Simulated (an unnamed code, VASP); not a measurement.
# Cross-check of NbB2 between VASP and the unnamed code

Aim: how closely do two programs agree when they are given the same cell, functional and k mesh? The cell is taken from a series of VASP runs on this material, whose earlier steps may have relaxed, scaled or displaced it; both programs get it as it stands.

Program: the unnamed code. Level of theory: plane waves, with VASP 6.6.1 beside it; relaxation of cell and atoms at LDA. Results are calculated unless marked as measured.

## Step 1: Set-up

The structure is hexagonal, space group P6/mmm (No. 191). Conventional cell: a = 3.075 Å, b = 3.075 Å, c = 3.273 Å, α = 90.00°, β = 90.00°, γ = 120.00°. Nearest to Nb lie 12 B at 2.41 Å. B has 3 B at 1.78 Å and 6 Nb at 2.41 Å nearest. Farther neighbours are not listed.

## Step 2: unnamed code: relaxation of cell and atoms, LDA

The unnamed code runs on its default PAW (the set named soft_2) files.

The relaxed volume is the usual yardstick between codes: its relative difference is about their pressure difference at one cell divided by the bulk modulus.

File input.yaml:

```yaml
crystal:
  lattice:
    - [3.0753828845, 0.0, 0.0]
    - [-1.5376914422, 2.6633597044, 0.0]
    - [0.0, 0.0, 3.2729721547]
  atoms:
    - { symbol: Nb, position: [0.0, 0.0, 0.0] }
    - { symbol: B, position: [0.6666666667, 0.3333333333, 0.5] }
    - { symbol: B, position: [0.3333333333, 0.6666666667, 0.5] }
hamiltonian:
  xc: lda
  pseudopotentials: { kind: paw }
kpoints:
  mp_grid: { grid: [14, 14, 12] }
scf:
  occupations: { method: methfessel_paxton, width: 0.15 }
relax:
  f_tol: 0.01
  max_steps: 60
  cell: { stress_tol: 0.05 }
output:
  forces: true
  stress: true
  write_density: true
  write_potential: true
  elf: true
  volumetric_format: npy
```

Launch:

```console
$ dft run input.yaml --threads 4 --pin off --max-ram 9216MiB --backend cpu --events-out ev --progress --plain --runs-dir out
```

Numbers of over 12 decimals in the logs are rounded to 6 here.

The log of the run:

```text
Engine: dft, aarch64-unknown-linux-gnu
Pseudopotentials: kind: paw
Pseudopotential: Nb, paw, valence charge 13, recommended cutoff 420 eV (normal), Nb.paw
Pseudopotential: B, paw, valence charge 3, recommended cutoff 420 eV (normal), B.paw
Functional definition: SPW92
  exchange = slater_x
  correlation = pw_c
Crystal: 3 atoms, lattice volume = 26.808 Å³
Basis set: ecut = 420 eV, 551 PW (Γ)
Bands: 14, of which v1, the nominal top of the filled ones, is band 10 counted from 1 (9 counted from 0)
Symmetry: 24 space group operations
Space group: P6/mmm (ITA 191), of the structure as read, at distance tolerance 3.0e-5 Å
k-points: 168 of 2352
Non-local potential: Nb, projectors of the file, l = 0: 3, l = 1: 2, l = 2: 2, l = 3: 1
Non-local potential: B, projectors of the file, l = 0: 2, l = 1: 2, l = 2: 1
PAW form: soft (Blöchl's): semilocal exchange-correlation on the pseudo side does not see the compensation charge
PAW frozen core: Nb, regenerated for the run's functional, and the local potential with it (the file was generated under x = pbe(κ = 0.804, μ = 0.219515), c = pbe(β = 0.066725))
PAW frozen core: B, regenerated for the run's functional, and the local potential with it (the file was generated under x = pbe(κ = 0.804, μ = 0.219515), c = pbe(β = 0.066725))
PAW one-centre angular grid: Nb, 590 points (default); XC on 64 Gauss nodes
PAW one-centre angular grid: B, 110 points (default); XC on 64 Gauss nodes
Initial density: superposition of atomic densities (neutral atoms: chi_scale 0, normalization atom), corrected by the library's trained network
Initial wavefunctions: pseudopotential atomic-orbital guess
Functional: x = slater, c = lda
SCF iter   1: F=—  HF=-4744.498971 eV  |F-HF|=—  |Δ(HF+E_count)|=         —  Δρ=5.96e-3  dr2=5.54e-3  ethr=1.77e-3  ⟨swp⟩=5.1  Hψ=12411  notcnv=0
preconditioner: auto → none  [metal: Δε(μ)=0.019 eV  Ē_g=9.534 eV  σ=0.150 eV  W_gap=0.11  n_scr=8 (ndim 8)  ℏωp=23.8 eV  f_vac=0.000  D(μ)=0.95/eV (n_scr^D=8)  sad-step TF]
SCF iter   2: F=—  HF=-4744.498014 eV  |F-HF|=—  |Δ(HF+E_count)|=   9.57e-4  S|Δr|=    0.00e0  Δρ=3.65e-3  dr2=2.82e-3  ethr=2.92e-5  ⟨swp⟩=1.2  Hψ=3803  notcnv=0
SCF iter   3: F=—  HF=-4744.497367 eV  |F-HF|=—  |Δ(HF+E_count)|=   6.47e-4  S|Δr|=    0.00e0  Δρ=5.83e-4  dr2=3.36e-5  ethr=1.48e-5  ⟨swp⟩=3.0  Hψ=3935  notcnv=0
SCF iter   4: F=—  HF=-4744.497355 eV  |F-HF|=—  |Δ(HF+E_count)|=   1.17e-5  S|Δr|=    0.00e0  Δρ=1.35e-4  dr2=4.99e-6  ethr=1.77e-7  ⟨swp⟩=2.0  Hψ=3884  notcnv=0
SCF iter   5: F=-4744.497354 eV  HF=-4744.497354 eV  |F-HF|=3.39e-8  |Δ(HF+E_count)|=   1.70e-6  S|Δr|=    0.00e0  Δρ=1.62e-5  dr2=4.25e-8  ethr=5.26e-10  ⟨swp⟩=6.2  Hψ=14189  notcnv=0
SCF 1 converged in 5 iterations: F = -4744.497354 eV  dr2 = 4.25e-8
  greatest PAW one-centre occupation: 0.997 electrons in one spin orbital (limit 2), on the Nb atom at site 0 (counted from 0), in its partial waves of l = 0
relax step   1: F+E_penalty+E_count = -4744.49735365 eV  Δ(F+E_penalty+E_count) = +0.000e0 eV  max|allowed force component| = 9.869e-17 eV/Å  Δτ_max = 0.0000 Å  P = -0.014 GPa  Ω = 26.808 Å³  (5 SCF iters, dr2 threshold 1.00e-7 eV, accepted)
[...]
relax step   2: F+E_penalty+E_count = -4744.49735762 eV  Δ(F+E_penalty+E_count) = -3.968e-6 eV  max|allowed force component| = 3.362e-16 eV/Å  Δτ_max = 0.0000 Å  P = -0.030 GPa  Ω = 26.811 Å³  energy of the carried Pulay correction = -2.071e-6 eV  (3 SCF iters, dr2 threshold 2.98e-8 eV, accepted)
[...]
relax step   3: F+E_penalty+E_count = -4744.49735717 eV  Δ(F+E_penalty+E_count) = +4.439e-7 eV  max|allowed force component| = 1.789e-16 eV/Å  Δτ_max = 0.0000 Å  P = -0.029 GPa  Ω = 26.811 Å³  stress off target by 3.38e-2 GPa  SCF on the basis re-selected at this cell (its energy is not comparable with the rows above)  (3 SCF iters)
basis re-selected at this cell: Δ(F+E_penalty+E_count) = +4.439e-7 eV, ΔP = +0.001 GPa vs the last step (what re-selecting the basis moved, of the pressure what is left beyond the Pulay correction that the steps carried, after the strain that the cell walked since its last selection, with what the two solves' SCF thresholds leave and, on support functions, any second-order correction that the steps lacked; it is no m [...]
SCF converged after 3 iterations
Stability not checked: this state was not tested for a lower state beside it, because cold or Methfessel-Paxton smearing, or corrected tetrahedra, fill the levels in a way that the test cannot read (fill_not_monotonic; see scf.lower_state_search)
Free energy (F): -4744.497357 eV
Harris-Foulkes:  -4744.497357 eV  (|F-HF|=2.36e-11)
Internal energy: -4744.497444 eV  (E = F + TS)
E sigma→0 (E₀):  -4744.497379 eV
Entropy (-TS):   0.000087 eV (0.029 meV/atom)
Fermi energy:    18.818022 eV
--- Per-component energies (eV) ---
  E_band       = -11.808463
  E_kinetic    = 501.549316
  E_local      = -695.564073  (includes V_loc(G=0)·N_el)
  E_nonlocal   = 146.548831
  E_hartree    = 223.339673
  E_xc         = -242.384571
  E_vxc        = -293.985914  (∫ρ·V_xc dr)
  E_paw        = -3110.283888  (= ΣΔE_a)
  E_vpaw       = -117.035898  (= ΣTr[D̂ρ^β])
  E_aug_tail   = 0.000001  (compensation charges beyond the density's cutoff)
  E_ewald      = -1568.220097
  E_core_change = 0.517363  (= ΣΔE_core)
  E_smearing   = 0.000087  (= −TS)
  E_closure    = 0.000000  (closes the sum)
  Σ components = -4744.497357   (vs F -4744.497357, Δ=0.00e0)
--- Forces (eV/Å), atoms counted from 1 ---
  atom   1  Nb     0.00000000     0.00000000     0.00000000
  atom   2  B      0.00000000     0.00000000    -0.00000000
  atom   3  B     -0.00000000    -0.00000000     0.00000000
  max |Σ_I F_I| component: 1.85e-16 eV/Å
--- Stress (GPa, compression-positive) ---
       -0.033819      -0.000000      -0.000000
        0.000000      -0.033819      -0.000000
       -0.000000      -0.000000      -0.020690
  P = ⅓ Tr σ = -0.0294 GPa (-0.294 kbar)
--- Band table (eV; the first three rows and the last of 168) ---
  k-point 0: bands = [... 6 lower, 14.3658, 14.4279, 15.7070, 20.1525, 20.1525, 22.0744, 22.0744, 23.1640]
  k-point 1: bands = [... 6 lower, 14.4461, 14.4461, 16.1041, 19.6851, 19.6851, 21.8167, 21.8167, 23.3515]
  k-point 2: bands = [... 6 lower, 14.6857, 14.6857, 16.8319, 18.8417, 18.8417, 21.1337, 21.1337, 23.2895]
  k-point 167: bands = [... 6 lower, 12.6254, 14.2664, 14.6097, 21.1709, 23.5013, 23.6067, 23.9176, 24.5555]
--- Relaxed structure (2 steps of the walk, 2 accepted, 1 SCFs on fresh bases) ---
  F+E_penalty+E_count = -4744.49735717 eV   max|allowed force component| = 1.789e-16 eV/Å   (the final SCF, on the basis selected at the relaxed cell)
  cell:  # Å, volume = 26.8106 Å³
    - [3.074875, -2.8862800633238452e-11, 0]
    - [-1.537437, 2.662920, 0]
    - [0, 0, 3.274323]
  atoms:
    - { symbol: Nb, position: [0, 0, 0] }
    - { symbol: B, position: [0.666667, 0.333333, 0.5] }
    - { symbol: B, position: [0.333333, 0.666667, 0.5] }
```

It took 2.7 s on 4 threads of Arm Neoverse V2, shared host; peak memory 0.37 GiB; 8.3 s of CPU time.

## Step 3: VASP: relaxation of cell and atoms, LDA

The same cell, functional (in two slightly different forms), mesh and smearing now go to VASP, with its own data sets and cutoff.

Lines of VASP's logs that name or quote its potential files are left out.

File INCAR:

```
SYSTEM = NbB2
PREC = Accurate
ENCUT = 450
EDIFF = 1E-06
NELM = 100
ISMEAR = 1
SIGMA = 0.15
LREAL = .FALSE.
ALGO = Normal
GGA = CA
NBANDS = 15
LORBIT = 11
LWAVE = .FALSE.
LCHARG = .FALSE.
KPAR = 4
IBRION = 2
NSW = 50
ISIF = 3
EDIFFG = -0.006
```

File POSCAR:

```
NbB2
1.0
    3.0753828845      0.0000000000      0.0000000000
   -1.5376914422      2.6633597044      0.0000000000
    0.0000000000      0.0000000000      3.2729721547
Nb B
1 2
Direct
    0.0000000000      0.0000000000      0.0000000000
    0.6666666667      0.3333333333      0.5000000000
    0.3333333333      0.6666666667      0.5000000000
```

File KPOINTS:

```
Automatic mesh
0
Gamma
14 14 12
0 0 0
```

Potentials, in the order of the species: Nb_sv and B (LDA family, release 64).

Launch:

```console
$ mpirun -np 4 vasp_std
```

The log of the run:

```text
[banner, memory and clock lines left out]
running    4 mpi-ranks, on    1 nodes
 distrk:  each k-point on    1 cores,    4 groups
 distr:  one band on    1 cores,    1 groups

 POSCAR found type information on POSCAR NbB
 POSCAR found :  2 types and       3 ions
 LDA part: xc-table for (Slater(with rela. corr.)+CA(PZ))
 , standard interpolation
 POSCAR, INCAR and KPOINTS ok, starting setup
 FFT: planning ... GRIDC
 FFT: planning ... GRID_SOFT
 FFT: planning ... GRID
 WAVECAR not read
 entering main loop
       N       E                     dE             d eps       ncg     rms          rms(c)
DAV:   1     0.130992097636E+03    0.13099E+03   -0.91681E+03  5048   0.112E+03
DAV:   2    -0.258288635049E+02   -0.15682E+03   -0.15181E+03  6314   0.411E+02
DAV:   3    -0.317854501696E+02   -0.59566E+01   -0.58655E+01  7996   0.686E+01
DAV:   4    -0.320256218565E+02   -0.24017E+00   -0.23989E+00  6854   0.124E+01
DAV:   5    -0.320319430843E+02   -0.63212E-02   -0.63202E-02  8121   0.191E+00    0.122E+01
DAV:   6    -0.285424942108E+02    0.34894E+01   -0.13854E+01  8605   0.294E+01    0.283E+00
DAV:   7    -0.285565430889E+02   -0.14049E-01   -0.44741E-01  6007   0.635E+00    0.199E+00
DAV:   8    -0.285540596256E+02    0.24835E-02   -0.75552E-02  9522   0.232E+00    0.338E-01
DAV:   9    -0.285534100365E+02    0.64959E-03   -0.44910E-03  7548   0.705E-01    0.117E-01
DAV:  10    -0.285532952763E+02    0.11476E-03   -0.70875E-04  7196   0.263E-01    0.250E-02
DAV:  11    -0.285532871126E+02    0.81638E-05   -0.50197E-05  7582   0.786E-02    0.117E-02
DAV:  12    -0.285532867952E+02    0.31734E-06   -0.12540E-06  5248   0.111E-02
   1 F= -.28553287E+02 E0= -.28553313E+02  d E =-.285533E+02
 curvature:   0.00 expect dE= 0.000E+00 dE for cont linesearch  0.000E+00
 trial: gam= 0.00000 g(F)=  0.111E-48 g(S)=  0.139E-05 ort = 0.000E+00 (trialstep = 0.100E+01)
 search vector abs. value=  0.139E-05
 reached required accuracy - stopping structural energy minimisation
```

OUTCAR, selected parts (step 3):

```text
ion  position               nearest neighbor table
   1  0.000  0.000  0.000-   2 2.41   3 2.41   2 2.41   3 2.41   2 2.41   2 2.41   3 2.41   3 2.41
                             2 2.41   2 2.41   3 2.41   3 2.41
   2  0.667  0.333  0.500-   3 1.78   3 1.78   3 1.78   1 2.41   1 2.41   1 2.41   1 2.41   1 2.41
                             1 2.41
   3  0.333  0.667  0.500-   2 1.78   2 1.78   2 1.78   1 2.41   1 2.41   1 2.41   1 2.41   1 2.41
                             1 2.41

  LATTYP: Found a hexagonal cell.
 ALAT       =     3.0753828845
 C/A-ratio  =     1.0642486733

 Subroutine GETGRP returns: Found 24 space group operations
 (whereof 24 operations were pure point group operations)

The static configuration has the point symmetry D_6h.

 Found    168 irreducible k-points:

   k-points           NKPTS =    168   k-points in BZ     NKDIM =    168   number of bands    NBANDS=     15

   dimension x,y,z NGX =    24 NGY =   24 NGZ =   24
   dimension x,y,z NGXF=    48 NGYF=   48 NGZF=   48

   ENCUT  =  450.0 eV  33.07 Ry    5.75 a.u.   5.32  5.32  5.66*2*pi/ulx,y,z

   NELECT =      19.0000    total number of electrons

 k-points in reciprocal lattice and weights: Automatic mesh
   0.00000000  0.00000000  0.00000000       0.000
   0.07142857  0.00000000  0.00000000       0.003
   0.14285714  0.00000000  0.00000000       0.003
   0.21428571  0.00000000  0.00000000       0.003
   0.28571429  0.00000000  0.00000000       0.003
   0.35714286  0.00000000  0.00000000       0.003
   0.42857143  0.00000000  0.00000000       0.003
   0.50000000 -0.00000000  0.00000000       0.001
   0.07142857  0.07142857  0.00000000       0.003
[...]
0.28571429  0.28571429  0.50000000       0.003
   0.35714286  0.28571429  0.50000000       0.003

 average (electrostatic) potential at core
       1 -76.1471       2 -25.6187       3 -25.6187

 E-fermi :  12.9201

 k-point     1 :       0.0000    0.0000    0.0000
  band No.  band energies     occupation
    ...
      5      -1.3903      2.00000
      6       8.4654      2.00000
      7       8.4654      2.00000
      8       8.5294      2.00000
      9       9.8186      2.00000
     10      14.2535     -0.00000
     11      14.2535     -0.00000
     12      16.1860      0.00000
     13      16.1860      0.00000
     14      17.2660      0.00000
    ...

 k-point     2 :       0.0714    0.0000    0.0000
  band No.  band energies     occupation
    ...
      5      -1.2828      2.00000
      6       8.2040      2.00000
      7       8.5003      2.00000
      8       8.6124      2.00000
      9       9.6269      2.00000
     10      14.1992     -0.00000
     11      14.5272     -0.00000
     12      15.4751     -0.00000
     13      15.6318     -0.00000
     14      17.8436      0.00000
    ...

 k-point     3 :       0.1429    0.0000    0.0000
  band No.  band energies     occupation
    ...
      5      -0.9700      2.00000
      6       7.5359      2.00000
      7       8.5833      2.00000
      8       8.8157      2.00000
      9       9.1823      2.00000
     10      14.0518     -0.00000
     11      14.5316     -0.00000
     12      15.0349     -0.00000
     13      15.1488     -0.00000
     14      18.5983      0.00000
    ...

  Total       -0.0061632     -0.0061632     -0.0032386     -0.0000000      0.0000000      0.0000000
  in kB       -0.3683371     -0.3683371     -0.1935531     -0.0000000      0.0000000      0.0000000
  external PRESSURE =      -0.3100758 kB  Pullay stress =       0.0000000 kB

  energy-cutoff  :      450.00
  volume of cell :       26.81
      direct lattice vectors                 reciprocal lattice vectors
     3.075382885  0.000000000  0.000000000     0.325162764  0.187732809  0.000000000
    -1.537691442  2.663359704  0.000000000     0.000000000  0.375465619  0.000000000
     0.000000000  0.000000000  3.272972155     0.000000000  0.000000000  0.305532694

 POSITION                                       TOTAL-FORCE (eV/Angst)
 -----------------------------------------------------------------------------------
      0.00000      0.00000      0.00000        -0.000000     -0.000000      0.000000
      1.53769      0.88779      1.63649        -0.000000     -0.000000      0.000000
     -0.00000      1.77557      1.63649         0.000000      0.000000      0.000000
 -----------------------------------------------------------------------------------
    total drift:                               -0.000000      0.000000      0.000000

  FREE ENERGIE OF THE ION-ELECTRON SYSTEM (eV)
  ---------------------------------------------------
  free  energy   TOTEN  =       -28.5532867952 eV

  energy  without entropy=      -28.5533660939  energy(sigma->0) =      -28.55331323

 reached required accuracy - stopping structural energy minimisation

 total charge
# of ion       s       p       d       tot
------------------------------------------
    1        2.157   6.064   2.627  10.848
    2        0.669   1.335   0.000   2.004
    3        0.669   1.335   0.000   2.004
--------------------------------------------------
tot          3.495   8.733   2.627  14.856

[... 3 further parts left out ...]
```

CONTCAR:

```
NbB2
   1.00000000000000
     3.0753828845000002    0.0000000000000000    0.0000000000000000
    -1.5376914422000001    2.6633597043999999    0.0000000000000000
     0.0000000000000000    0.0000000000000000    3.2729721547000001
  Nb              B
     1     2
Direct
     0.0000000000000000    0.0000000000000000    0.0000000000000000
     0.6666666667000030    0.3333333332999970    0.5000000000000000
     0.3333333332999970    0.6666666667000030    0.5000000000000000
```

This run has no spin polarisation. Its electron count is odd, so without a moment it is a metal by construction. The run keeps the 24 symmetry operations of its start, so it cannot find a distortion of lower symmetry.

## Step 4: Comparison

Known differences besides the potentials themselves: the two LDA forms differ slightly; both relaxations stop at a tolerance, which leaves soft axes loose, and VASP keeps its plane-wave basis; the cutoff is 420 eV in the unnamed code and 450 eV in VASP; VASP's log shows a relativistic correction to its local exchange, the unnamed code's none; the unnamed code adds a Pulay correction to the stress that steers its cell, VASP none. Total energies have different zeros and are not compared.

Compared:

```tsv
quantity	unnamed code	VASP	difference
volume (Å³)	26.81	26.81	+0.01 %
edge a after relaxation, in the typed setting (Å)	3.075	3.075	-0.02 %
edge c after relaxation, in the typed setting (Å)	3.274	3.273	+0.04 %
```

The walks stopped with -0.03 GPa left in the unnamed code and -0.03 GPa in VASP; each walk ends within a tolerance, so the volume difference is uncertain by about these residues over the bulk modulus, most in soft cells.

## Step 5: Results

| Property | Result |
| --- | --- |
| difference in edge c after relaxation, in the typed setting (relaxation of cell and atoms, LDA) | 0.040 % |

What this shows: The difference in edge c after relaxation, in the typed setting is 0.040 % (relaxation of cell and atoms, LDA), within the 1.2 % picked in this series as the mark of a large difference, as far as the stopping tolerances let one tell. How closely two codes agree says nothing of how well the functional describes the real material.

[Lines on the potential files, build, host, timing and source positions are cut from VASP's logs without a mark.]

[Logs are printed without paths, hosts, clocks, repeated set-up lines and the standing remarks that a program may print on its own settings, such as how far it seeks lower states.]

[Hosts, paths, dates, database ids (printed as entryN), source tags and the programs' standing remarks are cut or masked in the printed files.]
